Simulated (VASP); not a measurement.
# TePt: the relaxed cell at several levels

Which functional gives the lattice of TePt as experiment finds it, and is a dearer one worth its cost? The levels: PBEsol, LDA, PBE, r2SCAN and PBEsol + D3(BJ). LASPH is on for some levels and off for others; the table marks which. The start is a cell from a database of measured crystal structures.

Main program and level: VASP 6.6.1; PBEsol; plane waves and PAW (Te, Pt), in the first sound run; inputs show where later runs differ.

**Measured values to reproduce.**

For PtTe, ZrCl-type rhombohedral (flux-grown crystal, 200 K), “Electronic and topological properties of the van der Waals layered superconductor PtTe” (2022, arxiv:2203.06655) gives, by single crystal x-ray diffraction: lattice constant a (a, hexagonal setting) 3.9612 ± 0.0004 Å; lattice constant c (c, hexagonal setting) 19.815 ± 0.002 Å.

Most raw output is cut from this account.

The database entry behind the starting cell differs from later determinations by our own check (c about 0.8 % long), so it need not match the best structure at ambient conditions.

## Step 1: Set-up

Before any relaxation, the start is as follows. The structure is trigonal, space group R-3m (No. 166). Conventional cell: a = 3.963 Å, b = 3.963 Å, c = 19.980 Å, α = 90.00°, β = 90.00°, γ = 120.00°. Te has 3 Pt at 2.60 Å nearest. Pt has 3 Te at 2.60 Å and 3 Pt at 2.72 Å nearest. Farther neighbours and most contacts between anions are not listed.

As a file:

```xyz
4
Lattice="1.9815 1.1440 6.6600 -1.9815 1.1440 6.6600 0.0000 -2.2880 6.6600" Properties=species:S:1:pos:R:3 pbc="T T T"
Te    0.0000    0.0000    1.9580
Te    0.0000    0.0000   18.0220
Pt    0.0000    0.0000    7.3926
Pt    0.0000    0.0000   12.5874
```

## Step 2: Relaxation with PBEsol

The start need not lie at this functional's minimum. ISIF = 3 frees volume, shape and positions, and EDIFFG sets the threshold on forces and stress at which the search stops. PBEsol restores the gradient expansion of exchange and is tuned for the cells of solids.

Contents of INCAR:

```
SYSTEM = TePt
PREC = Accurate
ENCUT = 520
EDIFF = 1E-06
NELM = 100
ISMEAR = -1
SIGMA = 0.05
LREAL = .FALSE.
ALGO = Normal
GGA = PS
NBANDS = 22
LORBIT = 11
LWAVE = .FALSE.
LCHARG = .FALSE.
KPAR = 2
IBRION = 2
NSW = 60
ISIF = 3
EDIFFG = -0.01
```

Contents of POSCAR:

```
TePt
1.0
    1.9815000000      1.1440195584      6.6600000000
   -1.9815000000      1.1440195584      6.6600000000
    0.0000000000     -2.2880391168      6.6600000000
Te Pt
2 2
Direct
    0.0980000000      0.0980000000      0.0980000000
    0.9020000000      0.9020000000      0.9020000000
    0.3700000000      0.3700000000      0.3700000000
    0.6300000000      0.6300000000      0.6300000000
```

Contents of KPOINTS:

```
Automatic mesh
0
Gamma
8 8 8
0 0 0
```

PAW data sets: Te and Pt (PBE family, release 64).

Command:

```console
mpirun -np 2 vasp_std
```

It took 9.7 min on 2 MPI ranks of Intel Xeon 6975P-C (Granite Rapids), shared host; peak memory 1 GiB; 19 min of CPU time.

The PAW data sets were made with PBE, which is usual practice but a small mismatch for other functionals. The run keeps the 12 symmetry operations of its start, so it cannot find a distortion of lower symmetry.

The steps of the relaxation:

```
step  energy less that of the first step (eV)  largest force (eV/Å)  pressure (GPa)  volume (Å³)
   1                                   0.0000                0.0936           -0.47        90.58
   2                                  -0.0008                0.1227            0.64        89.71
   3                                  -0.0013                0.0964            0.23        90.03
   4                                  -0.0023                0.0465           -0.01        89.96
   5                                  -0.0024                0.0571           -0.02        89.95
   6                                  -0.0027                0.0385           -0.07        89.90
   7                                  -0.0030                0.0141           -0.12        89.83
   8                                  -0.0027                0.0343           -0.27        89.69
   9                                  -0.0030                0.0055           -0.15        89.79
  10                                  -0.0028                0.0479            0.34        89.38
  11                                  -0.0031                0.0215            0.05        89.64
  12                                  -0.0031                0.0190            0.01        89.66
  13                                  -0.0031                0.0103           -0.01        89.63
  14                                  -0.0031                0.0100           -0.01        89.59
```

```
conventional cell, symmetrised  before   after  change
                         a (Å)   3.963   3.962  -0.0 %
                         b (Å)   3.963   3.962  -0.0 %
                         c (Å)  19.980  19.768  -1.1 %
              volume (Å³/atom)   22.65   22.40  -1.1 %
```

The atoms that moved most (Å, as changes of fractional coordinates times the final cell):

| atom | dx | dy | dz | length |
| --- | --- | --- | --- | --- |
| Te2 | 0.000 | 0.000 | -0.017 | 0.017 |
| Te1 | 0.000 | 0.000 | 0.017 | 0.017 |

The relaxed structure:

```xyz
4
Lattice="1.9811 1.1438 6.5893 -1.9811 1.1438 6.5893 0.0000 -2.2876 6.5893" Properties=species:S:1:pos:R:3 pbc="T T T"
Te    0.0000    0.0000    1.9543
Te    0.0000    0.0000   17.8137
Pt    0.0000    0.0000    7.3125
Pt    0.0000    0.0000   12.4555
```

Numbers from this step:

* electrons: 32
* bands: 22
* irreducible k-points: 65
* symmetry operations: 12
* free energy (TOTEN): -22.36 eV
* energy at zero smearing: -22.35 eV
* Fermi energy: 8.442 eV
* pressure: -0.005356 GPa
* metallic: yes
* SCF cycles over all ionic steps: 89

It ends with a largest force of 0.010 eV/Å and a pressure of -0.01 GPa. The volume lies -1.1 % from that of the database's start, which holds the thermal and zero-point expansion of its experiment. The conventional cell has a = 3.962 and c = 19.768 Å.

## Step 3: Relaxation with LDA

This step: LDA; plane waves and PAW (Te, Pt) (VASP 6.6.1).

LDA, the lowest rung, knows the local density alone.

INCAR: that of step 2 with these lines changed.

```diff
@@ -9,3 +9,3 @@
 ALGO = Normal
-GGA = PS
+GGA = CA
 NBANDS = 22
```

POSCAR is that of step 2.

KPOINTS is that of step 2.

Command:

```console
mpirun -np 2 vasp_std
```

The job ended after 9.1 min (2 MPI ranks; peak memory 0.82 GiB).

The PAW data sets were made with PBE, though LDA sets exist; this is a small mismatch.

Step by step:

```
step  energy less that of the first step (eV)  largest force (eV/Å)  pressure (GPa)  volume (Å³)
   1                                   0.0000                0.1154           -2.10        90.58
   2                                   0.0226                0.5310            4.27        86.75
   3                                  -0.0096                0.1585           -0.01        89.20
   4                                  -0.0120                0.0993           -0.05        88.99
   5                                  -0.0129                0.1147           -0.07        88.73
   6                                  -0.0141                0.0872           -0.01        88.48
   7                                  -0.0148                0.0322            0.16        87.99
   8                                  -0.0149                0.0394            0.15        88.05
   9                                  -0.0147                0.0381           -0.44        88.39
  10                                  -0.0150                0.0228           -0.09        88.18
  11                                  -0.0151                0.0203            0.03        88.14
  12                                  -0.0151                0.0137            0.02        88.14
  13                                  -0.0151                0.0064           -0.02        88.15
```

| conventional cell, symmetrised | before | after | change |
| --- | --- | --- | --- |
| a (Å) | 3.963 | 3.944 | -0.5 % |
| b (Å) | 3.963 | 3.944 | -0.5 % |
| c (Å) | 19.980 | 19.629 | -1.8 % |
| volume (Å³/atom) | 22.65 | 22.04 | -2.7 % |

The atoms that moved most (Å, as changes of fractional coordinates times the final cell):

```csv
atom,dx,dy,dz,length
Te2,0.000,0.000,-0.029,0.029
Te1,0.000,0.000,0.029,0.029
```

The relaxed structure:

```
Te Pt
1.0
     1.97212    1.13860    6.54301
    -1.97212    1.13860    6.54301
     0.00000   -2.27720    6.54301
Te Pt
2 2
Direct
  0.09946 0.09946 0.09946
  0.90054 0.90054 0.90054
  0.37010 0.37010 0.37010
  0.62990 0.62990 0.62990
```

This step gave:

- free energy (TOTEN): -24.09 eV
- energy at zero smearing: -24.08 eV
- Fermi energy: 8.553 eV
- pressure: -0.01598 GPa
- SCF cycles over all ionic steps: 90

It ends at 22.04 Å³/atom, -2.7 % from the start, with -0.02 GPa left. The conventional cell has a = 3.944 and c = 19.629 Å.

## Step 4: Relaxation with PBE

This step: PBE; plane waves and PAW (Te, Pt) (VASP 6.6.1).

PBE, the usual starting point, adds the gradient of the density.

INCAR: that of step 3 with these lines changed.

```diff
@@ -9,3 +9,3 @@
 ALGO = Normal
-GGA = CA
+GGA = PE
 NBANDS = 22
```

POSCAR is that of step 3.

KPOINTS is that of step 3.

Command:

```console
mpirun -np 2 vasp_std
```

It took 9.4 min on 2 MPI ranks; peak memory 0.97 GiB; 19 min of CPU time.

The bonds form layers, held to each other by dispersion, which PBE lacks, so the spacing between them is unreliable.

Step by step:

| step | energy less that of the first step (eV) | largest force (eV/Å) | pressure (GPa) | volume (Å³) |
| --- | --- | --- | --- | --- |
| 1 | 0.0000 | 0.3299 | 4.72 | 90.58 |
| 2 | 0.0873 | 0.7802 | -6.26 | 99.62 |
| 3 | -0.0467 | 0.1329 | 0.01 | 93.78 |
| 4 | -0.0468 | 0.1245 | 0.10 | 93.72 |
| 5 | -0.0482 | 0.0968 | 0.09 | 93.92 |
| 6 | -0.0502 | 0.1070 | 0.05 | 94.52 |
| 7 | -0.0515 | 0.0529 | -0.05 | 94.83 |
| 8 | -0.0520 | 0.0402 | -0.21 | 95.23 |
| 9 | -0.0509 | 0.0641 | 0.65 | 94.85 |
| 10 | -0.0522 | 0.0223 | 0.02 | 95.12 |
| 11 | -0.0522 | 0.0215 | 0.00 | 95.13 |
| 12 | -0.0522 | 0.0023 | 0.02 | 95.14 |

```csv
"conventional cell, symmetrised",before,after,change
a (Å),3.963,4.014,+1.3 %
b (Å),3.963,4.014,+1.3 %
c (Å),19.980,20.459,+2.4 %
volume (Å³/atom),22.65,23.78,+5.0 %
```

The atoms that moved most (Å, as changes of fractional coordinates times the final cell):

```csv
atom,dx,dy,dz,length
Te1,0.000,0.000,-0.030,0.030
Te2,0.000,0.000,0.030,0.030
Pt4,0.000,0.000,0.010,0.010
Pt3,0.000,0.000,-0.010,0.010
```

The relaxed structure:

```xyz
4
Lattice="2.0068 1.1586 6.8197 -2.0068 1.1586 6.8197 0.0000 -2.3172 6.8197" Properties=species:S:1:pos:R:3 pbc="T T T"
Te    0.0000    0.0000    1.9750
Te    0.0000    0.0000   18.4840
Pt    0.0000    0.0000    7.5597
Pt    0.0000    0.0000   12.8993
```

It ends at 23.78 Å³/atom, +5.0 % from the start, with 0.02 GPa left. The conventional cell has a = 4.014 and c = 20.459 Å.

## Step 5: Relaxation with r2SCAN

This step: r2SCAN; plane waves and PAW (Te, Pt) (VASP 6.6.1).

r2SCAN adds the kinetic-energy density, costs more than a GGA and is run with LASPH.

INCAR: that of step 4 with these lines changed.

```diff
@@ -9,3 +9,4 @@
 ALGO = Normal
-GGA = PE
+METAGGA = R2SCAN
+LASPH = .TRUE.
 NBANDS = 22
```

POSCAR is that of step 4.

KPOINTS is that of step 4.

Command:

```console
mpirun -np 2 vasp_std
```

It took 38 min on 2 MPI ranks; peak memory 1 GiB; 76 min of CPU time.

The bonds form layers, held to each other by dispersion, which r2SCAN holds only at short range, so the spacing between them may come out too wide.

Step by step:

```
step  energy less that of the first step (eV)  largest force (eV/Å)  pressure (GPa)  volume (Å³)
   1                                   0.0000                0.0857            2.59        90.58
   2                                   0.0267                0.5257           -3.88        95.46
   3                                  -0.0139                0.1532            0.02        92.34
   4                                  -0.0171                0.1145            0.03        92.61
   5                                  -0.0199                0.1574            0.08        93.22
   6                                  -0.0223                0.0838           -0.10        93.67
   7                                  -0.0232                0.0685           -0.30        94.25
   8                                  -0.0210                0.0908            1.02        93.71
   9                                  -0.0235                0.0280            0.05        94.10
  10                                  -0.0237                0.0050            0.01        94.19
```

| conventional cell, symmetrised | before | after | change |
| --- | --- | --- | --- |
| a (Å) | 3.963 | 3.975 | +0.3 % |
| b (Å) | 3.963 | 3.975 | +0.3 % |
| c (Å) | 19.980 | 20.645 | +3.3 % |
| volume (Å³/atom) | 22.65 | 23.55 | +4.0 % |

The atoms that moved most (Å, as changes of fractional coordinates times the final cell):

| atom | dx | dy | dz | length |
| --- | --- | --- | --- | --- |
| Te2 | 0.000 | 0.000 | 0.042 | 0.042 |
| Te1 | 0.000 | 0.000 | -0.042 | 0.042 |
| Pt3 | 0.000 | 0.000 | -0.010 | 0.010 |
| Pt4 | 0.000 | 0.000 | 0.010 | 0.010 |

The relaxed structure:

```xyz
4
Lattice="1.9877 1.1476 6.8815 -1.9877 1.1476 6.8815 0.0000 -2.2952 6.8815" Properties=species:S:1:pos:R:3 pbc="T T T"
Te    0.0000    0.0000    1.9811
Te    0.0000    0.0000   18.6634
Pt    0.0000    0.0000    7.6283
Pt    0.0000    0.0000   13.0162
```

It ends at 23.55 Å³/atom, +4.0 % from the start, with 0.01 GPa left. The conventional cell has a = 3.975 and c = 20.645 Å.

## Step 6: Relaxation with PBEsol + D3(BJ)

This step: PBEsol with D3(BJ); plane waves and PAW (Te, Pt) (VASP 6.6.1).

A dispersion term adds the long-range attraction that semilocal functionals lack. D3 with Becke-Johnson damping keeps a finite attraction at short range.

INCAR: that of step 5 with these lines changed.

```diff
@@ -9,4 +9,4 @@
 ALGO = Normal
-METAGGA = R2SCAN
-LASPH = .TRUE.
+GGA = PS
+IVDW = 12
 NBANDS = 22
```

POSCAR is that of step 5.

KPOINTS is that of step 5.

Command:

```console
mpirun -np 2 vasp_std
```

It took 14 min on 2 MPI ranks; peak memory 1 GiB; 29 min of CPU time.

It ends at 21.23 Å³/atom, -6.2 % from the start, with 0.00 GPa left. The conventional cell has a = 3.921 and c = 19.140 Å. Against plain PBEsol, the dispersion term moves a by -1.0 % and c by -3.2 %.

## Step 7: The cells as a table

This step: relaxed cells at several levels; plane waves and PAW (VASP 6.6.1).

Derived from the runs above.

Lengths are those of the conventional cell; cost is the wall time of each run, as given at its step, times its ranks, without the set-up around it; LASPH differs between rows, which moves results and costs too. Results by level, by row:

```
          level  volume (Å³/atom)  change from the start (%)  a (Å)  c (Å)  cost (core minutes)  LASPH
         PBEsol              22.4                       -1.1  3.962  19.77                 19.4    off
            LDA             22.04                       -2.7  3.944  19.63                 18.1    off
            PBE             23.78                          5  4.014  20.46                 18.7    off
         r2SCAN             23.55                          4  3.975  20.64                 75.9     on
PBEsol + D3(BJ)             21.23                       -6.2  3.921  19.14                 28.6    off
```

## Step 8: Results

```yaml
volume_pbesol: 22.40 Å³/atom
volume_lda: 22.04 Å³/atom
volume_pbe: 23.78 Å³/atom
volume_r2scan: 23.55 Å³/atom
volume_pbesol_d3_bj: 21.23 Å³/atom
```

For TePt the levels give volumes between 21.23 Å³/atom (PBEsol + D3(BJ)) and 23.78 Å³/atom (PBE), a spread of 12.0 %, while the cost of the finished runs spans a factor of 4.2. Within 1 % of experiment on every length: PBEsol and LDA. The nearest, PBEsol, is among the cheap ones. Thermal and zero-point expansion, often some tenths of a per cent in length, bear on this order: with the measured lengths lowered by an assumed 0.4 % the nearest is still PBEsol. The costs hold the number of ionic steps as well as the price of the functional. Adding D3(BJ) to PBEsol changes the volume by -5.2 % (a by -1.0 % and c by -3.2 %). The bonds form layers, and the correction acts mostly on one axis: the spacing that dispersion holds. Within 0.02 Å all end in space group R-3m; the runs can't lower the symmetry of the start. Spin-orbit coupling is left out. LASPH is on for some levels and off for others, so differences between them are not the functional's alone. Each is a single relaxation on the plane waves of the start cell, so larger changes of volume carry a basis-set error that was not tested here.

Calculation against experiment:

| quantity | measured | PBEsol | LDA | PBE | r2SCAN | PBEsol + D3(BJ) |
| --- | --- | --- | --- | --- | --- | --- |
| lattice constant a (Å) | 3.9612 | 3.962 (+0.0 %) | 3.944 (-0.4 %) | 4.014 (+1.3 %) | 3.975 (+0.4 %) | 3.921 (-1.0 %) |
| lattice constant c (Å) | 19.815 | 19.768 (-0.2 %) | 19.629 (-0.9 %) | 20.459 (+3.3 %) | 20.645 (+4.2 %) | 19.140 (-3.4 %) |

Measured values from arxiv:2203.06655 (2022).

How well it matches: For the lattice constant a, of the levels listed nearest comes PBEsol (+0.0 %, good agreement) and farthest PBE (+1.3 %, fair agreement). For the lattice constant c, of the levels listed nearest comes PBEsol (-0.2 %, good agreement) and farthest r2SCAN (+4.2 %, a clear miss). The grades are ours: good and fair within 0.7 and 1.5 % for the lattice constant a and 0.8 and 2 % for the lattice constant c. For lattice constants the calculation has a static lattice, without zero-point motion or thermal expansion (measured at up to 200 K).

[Lines on the potential files, build, host, timing and source positions are cut from VASP's logs without a mark.]

[Logs are printed without paths, hosts, clocks, repeated set-up lines and the standing remarks that a program may print on its own settings, such as how far it seeks lower states.]

[Hosts, paths, dates, database ids (printed as entryN), source tags and the programs' standing remarks are cut or masked in the printed files.]

[A measured line is paired with the nearest computed mode of its activity, which favours agreement.]

[In band tables of VASP the shares of atoms and orbitals are scaled to a sum of 1 inside the atoms' spheres.]
